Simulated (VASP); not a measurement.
# W5N4 in VASP: work function with PBE

Aim: the work function of W5N4 with PBE.

Program: VASP 6.6.1. These are calculated values, not measurements. Logs are shortened: lines on timing, memory, paths and dates and some standing lists are left out, and cuts for length are marked.

## 1. The cell of the first run

The cell holds a slab with vacuum, 9 atoms: a = 2.890 Å, b = 2.890 Å, c = 26.320 Å, α = 90.00°, β = 90.00°, γ = 120.00°.

## 2. Work function, PBE (the (0 0 1) slab of WN, cut from the database cell, not relaxed)

Input file INCAR:

```
PREC = Accurate
ENCUT = 520
EDIFF = 1E-6
ISMEAR = 0
SIGMA = 0.05
LREAL = False
LASPH = True
NELM = 80
ALGO = Normal
ISIF = 2
LWAVE = False
LCHARG = True
LDIPOL = True
IDIPOL = 3
DIPOL = 0.5 0.5 0.500
GGA = PE
LELF = True
LVHAR = True
LVACPOTAV = True
```

Input file KPOINTS:

```
regular mesh
0
Gamma
  11 11 1
```

Input file POSCAR:

```
W5N4
1.0
    2.8899985204      0.0000000000      0.0000000000
   -1.4449992602      2.5028121356      0.0000000000
    0.0000000000      0.0000000000     26.3200000000
W N
5 4
Direct
    0.3333333333      0.6666666666      0.2849544073
    0.3333333333      0.6666666666      0.3924772036
    0.3333333333      0.6666666666      0.5000000000
    0.3333333333      0.6666666666      0.6075227964
    0.3333333333      0.6666666666      0.7150455927
    0.0000000000      0.0000000000      0.3387158055
    0.0000000000      0.0000000000      0.4462386018
    0.0000000000      0.0000000000      0.5537613982
    0.0000000000      0.0000000000      0.6612841945
```

Potentials or basis: VASP PAW PBE potentials, release 64 (W_sv, N).

Run with:

```sh
cat potpaw_PBE.64/W_sv/POTCAR potpaw_PBE.64/N/POTCAR > POTCAR
mpirun -np 1 vasp_std > vasp.out
```

OUTCAR:

```text
PREC = Accurate
   ENCUT = 520
   EDIFF = 1E-6
   ISMEAR = 0
   LREAL = False
   LASPH = True
   NELM = 80
   ISIF = 2
   GGA = PE

 ion  position               nearest neighbor table
   1  0.333  0.667  0.285-   6 2.19   6 2.19   6 2.19   2 2.83
   2  0.333  0.667  0.392-   6 2.19   6 2.19   6 2.19   7 2.19   7 2.19   7 2.19   1 2.83   3 2.83

   3  0.333  0.667  0.500-   7 2.19   8 2.19   7 2.19   8 2.19   7 2.19   8 2.19   2 2.83   4 2.83

   4  0.333  0.667  0.608-   9 2.19   9 2.19   9 2.19   8 2.19   8 2.19   8 2.19   5 2.83   3 2.83

   5  0.333  0.667  0.715-   9 2.19   9 2.19   9 2.19   4 2.83
   6  0.000  0.000  0.339-   2 2.19   2 2.19   2 2.19   1 2.19   1 2.19   1 2.19
   7  0.000  0.000  0.446-   2 2.19   3 2.19   2 2.19   2 2.19   3 2.19   3 2.19
   8  0.000  0.000  0.554-   4 2.19   3 2.19   4 2.19   4 2.19   3 2.19   3 2.19
   9  0.000  0.000  0.661-   4 2.19   4 2.19   4 2.19   5 2.19   5 2.19   5 2.19

  LATTYP: Found a hexagonal cell.
 ALAT       =     2.8899985204
 C/A-ratio  =     9.1072710987

  Lattice vectors:

 A1 = (   2.8899985204,   0.0000000000,   0.0000000000)
 A2 = (  -1.4449992602,   2.5028121356,   0.0000000000)
 A3 = (   0.0000000000,   0.0000000000,  26.3200000000)

Analysis of symmetry for initial positions (statically):
=====================================================================
 Subroutine PRICEL returns:
 Original cell was already a primitive cell.

 Routine SETGRP: Setting up the symmetry group for a
 hexagonal supercell.

 Subroutine GETGRP returns: Found 12 space group operations
 (whereof 12 operations were pure point group operations)
 out of a pool of 24 trial point group operations.

The static configuration has the point symmetry D_3h.

Analysis of symmetry for dynamics (positions and initial velocities):
=====================================================================
 Subroutine PRICEL returns:
 Original cell was already a primitive cell.

 Routine SETGRP: Setting up the symmetry group for a
 hexagonal supercell.

 Subroutine GETGRP returns: Found 12 space group operations
 (whereof 12 operations were pure point group operations)
 out of a pool of 24 trial point group operations.

The dynamic configuration has the point symmetry D_3h.

 Subroutine INISYM returns: Found 12 space group operations
 (whereof 12 operations are pure point group operations),
 and found     1 'primitive' translations

----------------------------------------------------------------------------------------

[... 111 lines left out ...]
   EFERMI =   0.00;   METHOD = LEGACY
   ISMEAR =     0;   SIGMA  =   0.05  broadening in eV -4-tet -1-fermi 0-gaus
   EFERMI_NEDOS =   21; number of points for ismear=-14 and -15
   IALGO  =     38    algorithm
   IMIX   =      4    mixing-type and parameters
     AMIX     =   0.40;   BMIX     =  1.00
     AMIX_MAG =   1.60;   BMIX_MAG =  1.00
  volume/ion in A,a.u.               =      21.15       142.75
  Fermi-wavevector in a.u.,A,eV,Ry     =   1.275318  2.410001 22.128998  1.626435
  Thomas-Fermi vector in A             =   2.408037
   LORBIT       =      0    0 simple, 1 ext, 2 COOP (PROOUT), +10 PAW based schemes
   GGA     = PE    functional components
   LHFCALC =     F    Hartree Fock is set to
   AEXX    =    0.0000 exact exchange contribution
   IVDW    =     0    specifies the selected vdW correction
   LEPSILON=     F    determine dielectric tensor
   LRPA    =     F    only Hartree local field effects (RPA)
 non-spin polarized calculation
 Gauss-broadening in eV      SIGMA  =   0.05
  energy-cutoff  :      520.00
  volume of cell :      190.38
 maximum number of plane-waves:      5221
 NGX is ok and might be reduce to    24
   NGX = 11   NGY = 11   NGZ = 97

 number of electron      89.9999988 magnetization

 dipolmoment           0.000000      0.000000      0.000000 electrons x Angstroem

 Free energy of the ion-electron system (eV)
  ---------------------------------------------------
  ext. energy  EPLUGINS =         0.00000000
  ---------------------------------------------------
  free energy    TOTEN  =       -95.96373685 eV

  energy without entropy =      -95.95116478  energy(sigma->0) =      -95.95745081

 E-fermi :   4.1157     XC(G=0):  -7.9540

 val. band max:        4.1123431461   @ k =   0.0909  -0.0000   0.0000
 cond. band min:       4.1270890162   @ k =   0.2727  -0.0000   0.0000
 fundamental gap:      0.0147458701
 Fermi energy:         4.1156838242

 k-point     1 :       0.0000    0.0000    0.0000
  band No.  band energies     occupation
      1     -71.6399      2.00000
      2     -71.6316      2.00000
      3     -71.6029      2.00000
      4     -70.5598      2.00000
      5     -70.5598      2.00000
      6     -36.5070      2.00000
[... 901 lines left out ...]
     53       6.6052      0.00000
     54       6.6598      0.00000

------------------------ aborting loop because EDIFF is reached ----------------------------------------

  FORCE on cell =-STRESS in cart. coord.  units (eV):
  Direction    XX          YY          ZZ          XY          YZ          ZX
  --------------------------------------------------------------------------------------
  -------------------------------------------------------------------------------------
  Total       -4.5470421     -4.5470421      3.9347767      0.0000000      0.0000000      0.0000000
  in kB      -38.2672985    -38.2672985     33.1145546      0.0000000      0.0000000      0.0000000
  external PRESSURE =     -14.4733475 kB  Pullay stress =       0.0000000 kB

 VOLUME and BASIS-vectors are now :
 -----------------------------------------------------------------------------
  energy-cutoff  :      520.00
  volume of cell :      190.38
      direct lattice vectors                 reciprocal lattice vectors
     2.889998520  0.000000000  0.000000000     0.346020938  0.199775282  0.000000000
    -1.444999260  2.502812136  0.000000000     0.000000000  0.399550564  0.000000000
     0.000000000  0.000000000 26.320000000     0.000000000  0.000000000  0.037993921

 POSITION                                       TOTAL-FORCE (eV/Angst)
 -----------------------------------------------------------------------------------
     -0.00000      1.66854      7.50000        -0.000000      0.000000      0.123951
     -0.00000      1.66854     10.33000         0.000000     -0.000000     -0.643790
     -0.00000      1.66854     13.16000        -0.000000      0.000000      0.000000
     -0.00000      1.66854     15.99000         0.000000     -0.000000      0.643790
     -0.00000      1.66854     18.82000        -0.000000     -0.000000     -0.123951
      0.00000      0.00000      8.91500        -0.000000     -0.000000     -0.188582
      0.00000      0.00000     11.74500        -0.000000     -0.000000     -0.073137
      0.00000      0.00000     14.57500        -0.000000     -0.000000      0.073137
      0.00000      0.00000     17.40500        -0.000000     -0.000000      0.188582
 -----------------------------------------------------------------------------------
    total drift:                               -0.000000      0.000001     -0.000000

  FREE ENERGIE OF THE ION-ELECTRON SYSTEM (eV)
  ---------------------------------------------------
  free  energy   TOTEN  =       -95.9637368465 eV

  energy  without entropy=      -95.9511647780  energy(sigma->0) =      -95.95745081

 vacuum level on the upper side and lower side of the slab         9.223         9.223
```

OSZICAR:

```text
N       E                     dE             d eps       ncg     rms          rms(c)
DAV:   1     0.118488642979E+04    0.11849E+04   -0.54496E+04  1856   0.173E+03
DAV:   2    -0.177153394903E+02   -0.12026E+04   -0.11774E+04  1924   0.545E+02
DAV:   3    -0.102743149386E+03   -0.85028E+02   -0.83105E+02  2104   0.139E+02
[... 20 lines left out ...]
DAV:  24    -0.959637201410E+02   -0.11406E-04   -0.11102E-06  1290   0.410E-03    0.144E-03
DAV:  25    -0.959637312935E+02   -0.11153E-04   -0.49271E-07  1210   0.298E-03    0.119E-03
DAV:  26    -0.959637342537E+02   -0.29602E-05   -0.22856E-07  1152   0.199E-03    0.112E-03
DAV:  27    -0.959637364551E+02   -0.22014E-05   -0.11877E-07  1164   0.138E-03    0.559E-04
DAV:  28    -0.959637368465E+02   -0.39145E-06   -0.69115E-08  1140   0.977E-04
   1 F= -.95963737E+02 E0= -.95957451E+02  d E =-.125721E-01
```

Run time: 9.5 min. Hardware: 1 thread of AMD EPYC 7R43 (Zen 3), shared host; peak memory 0.35 GiB.

Results:

- Free energy: -95.9637 eV
- Largest force: 0.644 eV/Å
- Band gap on the k mesh: none (metal or under the smearing width)
- Work function of the upper face: 5.11 eV
- Work function of the lower face: 5.11 eV

Forces in eV/Å, atoms in the order of the input:
```
W    0.000  0.000  0.124
W    0.000  0.000 -0.644
W    0.000  0.000  0.000
W    0.000  0.000  0.644
W    0.000  0.000 -0.124
N    0.000  0.000 -0.189
N    0.000  0.000 -0.073
N    0.000  0.000  0.073
N    0.000  0.000  0.189
```

Spin-orbit coupling is left out, which matters for the levels of W.
